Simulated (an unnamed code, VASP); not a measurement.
# Cross-check of ZrSe2 between VASP and the unnamed code, part 2 of 2

One calculation is typed for both programs; each brings its own data sets. How far apart do they land? Of the first pair: The structure shown is the start of the unnamed-code relaxation below; VASP solves that cell, so the two are compared at the walk's first step.

VASP 6.6.1 and the unnamed code.

So far: The starting structure; the unnamed code: relaxation, PBE with D3(BJ); VASP: single point, PBE with D3(BJ), start cell, pair 1.

## (3) VASP: single point, PBE with D3(BJ), start cell, pair 1 (continued)

Level of this step: PBE with D3(BJ); plane waves and PAW (Se, Zr_sv) (VASP).

Numbers of over 12 decimals in the logs are rounded to 6 here.

Parts of OUTCAR (step 3):

```text
ion  position               nearest neighbor table
   1  0.333  0.667  0.586-   3 2.68   3 2.68   3 2.68
   2  0.667  0.333  0.414-   3 2.68   3 2.68   3 2.68
   3  0.000  0.000  0.500-   1 2.68   2 2.68   2 2.68   1 2.68   2 2.68   1 2.68

  LATTYP: Found a hexagonal cell.
 ALAT       =     3.7980000000
 C/A-ratio  =     4.7646129542

 Subroutine GETGRP returns: Found 12 space group operations
 (whereof 12 operations were pure point group operations)

The static configuration has the point symmetry D_3d.

 Found      7 irreducible k-points:

   k-points           NKPTS =      7   k-points in BZ     NKDIM =      7   number of bands    NBANDS=     18

   dimension x,y,z NGX =    28 NGY =   28 NGZ =  120
   dimension x,y,z NGXF=    56 NGYF=   56 NGZF=  240

   ENCUT  =  400.0 eV  29.40 Ry    5.42 a.u.   6.19  6.19 29.51*2*pi/ulx,y,z

   NELECT =      24.0000    total number of electrons

 k-points in reciprocal lattice and weights: Automatic mesh
   0.00000000  0.00000000  0.00000000       0.028
   0.16666667  0.00000000  0.00000000       0.167
   0.33333333  0.00000000  0.00000000       0.167
   0.50000000  0.00000000  0.00000000       0.083
   0.16666667  0.16666667  0.00000000       0.167
   0.33333333  0.16666667  0.00000000       0.333
   0.33333333  0.33333333  0.00000000       0.056

 average (electrostatic) potential at core
       1 -59.7756       2 -59.7756       3 -86.6784

 E-fermi :  -2.0117

 k-point     1 :       0.0000    0.0000    0.0000
  band No.  band energies     occupation
    ...
      8      -4.8923      2.00000
      9      -4.8923      2.00000
     10      -3.3484      2.00000
     11      -2.2960      2.00000
     12      -2.2960      2.00000
     13      -1.1727      0.00000
     14      -1.1727      0.00000
     15      -0.4699      0.00000
     16       2.2749      0.00000
     17       2.3644      0.00000
    ...

 k-point     2 :       0.1667    0.0000    0.0000
  band No.  band energies     occupation
    ...
      8      -5.3989      2.00000
      9      -4.7686      2.00000
     10      -3.8828      2.00000
     11      -2.9698      2.00000
     12      -2.9223      2.00000
     13      -1.1736      0.00000
     14      -0.4125      0.00000
     15      -0.0089      0.00000
     16       1.4059      0.00000
     17       2.2090      0.00000
    ...

 k-point     3 :       0.3333    0.0000    0.0000
  band No.  band energies     occupation
    ...
      8      -5.5417      2.00000
      9      -4.9406      2.00000
     10      -4.6944      2.00000
     11      -3.3874      2.00000
     12      -3.3483      2.00000
     13      -1.5576      0.00000
     14       0.1577      0.00000
     15       0.4600      0.00000
     16       2.0299      0.00000
     17       2.3763      0.00000
    ...

 Edisp (eV)   -0.80836

  Total      -0.11907    -0.11907     0.77753     0.00000     0.00000     0.00000
  in kB      -0.84389    -0.84389     5.51066     0.00000     0.00000     0.00000
  external pressure =        1.27 kB  Pullay stress =        0.00 kB

  energy-cutoff  :      400.00
  volume of cell :      226.06
      direct lattice vectors                 reciprocal lattice vectors
     3.798000000  0.000000000  0.000000000     0.263296472  0.152014311  0.000000000
    -1.899000000  3.289164000  0.000000000     0.000000000  0.304028622  0.000000000
     0.000000000  0.000000000 18.096000000     0.000000000  0.000000000  0.055260831

 POSITION                                       TOTAL-FORCE (eV/Angst)
 -----------------------------------------------------------------------------------
     -0.00000      2.19278     10.59600        -0.000000      0.000000      0.267847
      1.89900      1.09639      7.50000         0.000000     -0.000000     -0.267847
      0.00000      0.00000      9.04800         0.000000      0.000000      0.000000
 -----------------------------------------------------------------------------------
    total drift:                               -0.000000     -0.000000      0.000000

  FREE ENERGIE OF THE ION-ELECTRON SYSTEM (eV)
  ---------------------------------------------------
  free  energy   TOTEN  =       -20.3709752074 eV

  energy  without entropy=      -20.3709751616  energy(sigma->0) =      -20.37097518

 total charge
# of ion       s       p       d       tot
------------------------------------------
    1        1.460   2.415   0.026   3.902
    2        1.460   2.415   0.026   3.902
    3        2.169   6.011   1.455   9.635
--------------------------------------------------
tot          5.089  10.842   1.507  17.438

[... 3 further parts left out ...]
```

## (4) Comparison

Known differences besides the potentials themselves: the data sets hold 44 valence electrons in the unnamed code (on its default PAW (the set named soft_2) files) and 24 in VASP; the cutoff is 420 eV in the unnamed code and 400 eV in VASP. Total energies have different zeros and are not compared.

Forces (eV/Å; atoms numbered as in POSCAR):

| atom | unnamed code x, y, z | VASP x, y, z |
| --- | --- | --- |
| Se1 | 0.000, 0.000, 0.249 | 0.000, 0.000, 0.268 |
| Se2 | 0.000, 0.000, -0.249 | 0.000, 0.000, -0.268 |
| Zr3 | 0.000, 0.000, 0.000 | 0.000, 0.000, 0.000 |

The forces differ by 9.0 meV/Å r.m.s., which is 7.1 % of the r.m.s. force of 0.126 eV/Å (both taken over all components). Where the cell holds vacuum, a pressure given here is an average over it and none of the material.

## (5) the unnamed code: relaxation, PBE with D3(BJ)

This run makes the geometry at which the two programs are then compared.

The structure compared here is the end of the unnamed-code relaxation.

This is the run of step 2 again, met here at its other cell.

## (6) VASP: single point, PBE with D3(BJ), cell relaxed in part, pair 2

The same cell, functional, mesh and smearing now go to VASP, with its own data sets.

File INCAR:

```
SYSTEM = ZrSe2
PREC = Accurate
ENCUT = 500
EDIFF = 1E-06
NELM = 120
ISMEAR = -1
SIGMA = 0.02
LREAL = .FALSE.
ALGO = Normal
GGA = PE
IVDW = 12
NBANDS = 18
LASPH = .TRUE.
LORBIT = 11
LWAVE = .FALSE.
LCHARG = .FALSE.
ISIF = 2
GGA_COMPAT = .FALSE.
EFERMI = MIDGAP
```

File POSCAR:

```
ZrSe2
1.0
    3.7646071980      0.0000000000      0.0000000000
   -1.8823035990      3.2602454687      0.0000000000
    0.0000000000      0.0000000000     18.0960000000
Se Zr
2 1
Direct
    0.3333333333      0.6666666667      0.5877755305
    0.6666666667      0.3333333333      0.4122244695
    0.0000000000      0.0000000000      0.5000000000
```

File KPOINTS:

```
Automatic mesh
0
Gamma
6 6 1
0 0 0
```

PAW data sets: Se and Zr_sv (PBE family, release 64).

Command:

```
$ mpirun -np 1 vasp_std
```

Log:

```text
[... set-up lines as in an earlier step ...]
 entering main loop
       N       E                     dE             d eps       ncg     rms          rms(c)
DAV:   1     0.170067252574E+03    0.17007E+03   -0.10479E+04   300   0.100E+03
DAV:   2    -0.340171247816E+01   -0.17347E+03   -0.16947E+03   320   0.243E+02
DAV:   3    -0.206350610790E+02   -0.17233E+02   -0.17100E+02   462   0.649E+01
DAV:   4    -0.211921216923E+02   -0.55706E+00   -0.55619E+00   358   0.114E+01
[...]
DAV:  19    -0.195664982087E+02   -0.59678E-05   -0.38301E-07   242   0.148E-03    0.398E-04
DAV:  20    -0.195665000629E+02   -0.18542E-05   -0.11063E-07   248   0.831E-04    0.885E-05
DAV:  21    -0.195665004435E+02   -0.38054E-06   -0.19009E-08   214   0.336E-04
   1 F= -.20383439E+02 E0= -.20383437E+02  d E =-.267183E-05
```

Parts of OUTCAR (step 6):

```text
 Edisp (eV)   -0.81694

  Total       0.01181     0.01181     0.01466     0.00000     0.00000    -0.00000
  in kB       0.08519     0.08519     0.10573     0.00000     0.00000    -0.00000
  external pressure =        0.09 kB  Pullay stress =        0.00 kB

 POSITION                                       TOTAL-FORCE (eV/Angst)
 -----------------------------------------------------------------------------------
     -0.00000      2.17350     10.63639         0.000000      0.000000      0.010374
      1.88230      1.08675      7.45961        -0.000000      0.000000     -0.010374
      0.00000      0.00000      9.04800         0.000000      0.000000      0.000000
 -----------------------------------------------------------------------------------
    total drift:                                0.000000     -0.000000      0.000000

  FREE ENERGIE OF THE ION-ELECTRON SYSTEM (eV)
  ---------------------------------------------------
  free  energy   TOTEN  =       -20.3834386324 eV

  energy  without entropy=      -20.3834359606  energy(sigma->0) =      -20.38343730

[... 1 part as in an earlier step ...]

[... 2 further parts left out ...]
[key lines of the parts left out:]
E-fermi :  -1.9442
```

## (7) Side by side

What differs besides the data sets and the points named for the pairs above, as far as they apply: the data sets hold 44 valence electrons in the unnamed code (on its default PAW (the set named soft_2) files) and 24 in VASP; the cutoff is 420 eV in the unnamed code and 500 eV in VASP; the unnamed code's pressure holds a Pulay correction, VASP's none. Total energies have different zeros and are not compared.

Compared:

| quantity | unnamed code | VASP | difference |
| --- | --- | --- | --- |
| pressure (GPa) | -0.02 | 0.01 | -0.03 |
| gap on the k mesh (eV) | 0.402 | 0.401 | +0.001 |

The largest component of a force difference here is 18 meV/Å. A gap on the mesh is an upper bound, since the band edges may lie between its points. Where the cell holds vacuum, a pressure given here is an average over it and none of the material.

## (8) Results

```json
{"r.m.s. force difference (single point, PBE with D3(BJ), start cell, pair 1)": "9.0 meV/Å", "difference in gap on the k mesh (single point, PBE with D3(BJ), cell relaxed in part, pair 2)": "0.0012 eV", "r.m.s. force difference (single point, PBE with D3(BJ), cell relaxed in part, pair 2)": "8.4 meV/Å"}
```

The r.m.s. force difference is 9.0 meV/Å (single point, PBE with D3(BJ), start cell, pair 1), within the 12 meV/Å picked in this series as the mark of a large difference. The data sets hold unlike numbers of valence electrons (44 in the unnamed code and 24 in VASP), so part of the differences may come from the potentials. Such differences can come from data sets, numerical settings and the points named under the comparisons, not from the functional's error against experiment.

[Lines on the potential files, build, host, timing and source positions are cut from VASP's logs without a mark.]

[Logs are printed without paths, hosts, clocks, repeated set-up lines and the standing remarks that a program may print on its own settings, such as how far it seeks lower states.]

[Hosts, paths, dates, database ids (printed as entryN), source tags and the programs' standing remarks are cut or masked in the printed files.]

[VASP runs that did not converge can be left out without a line of their own.]
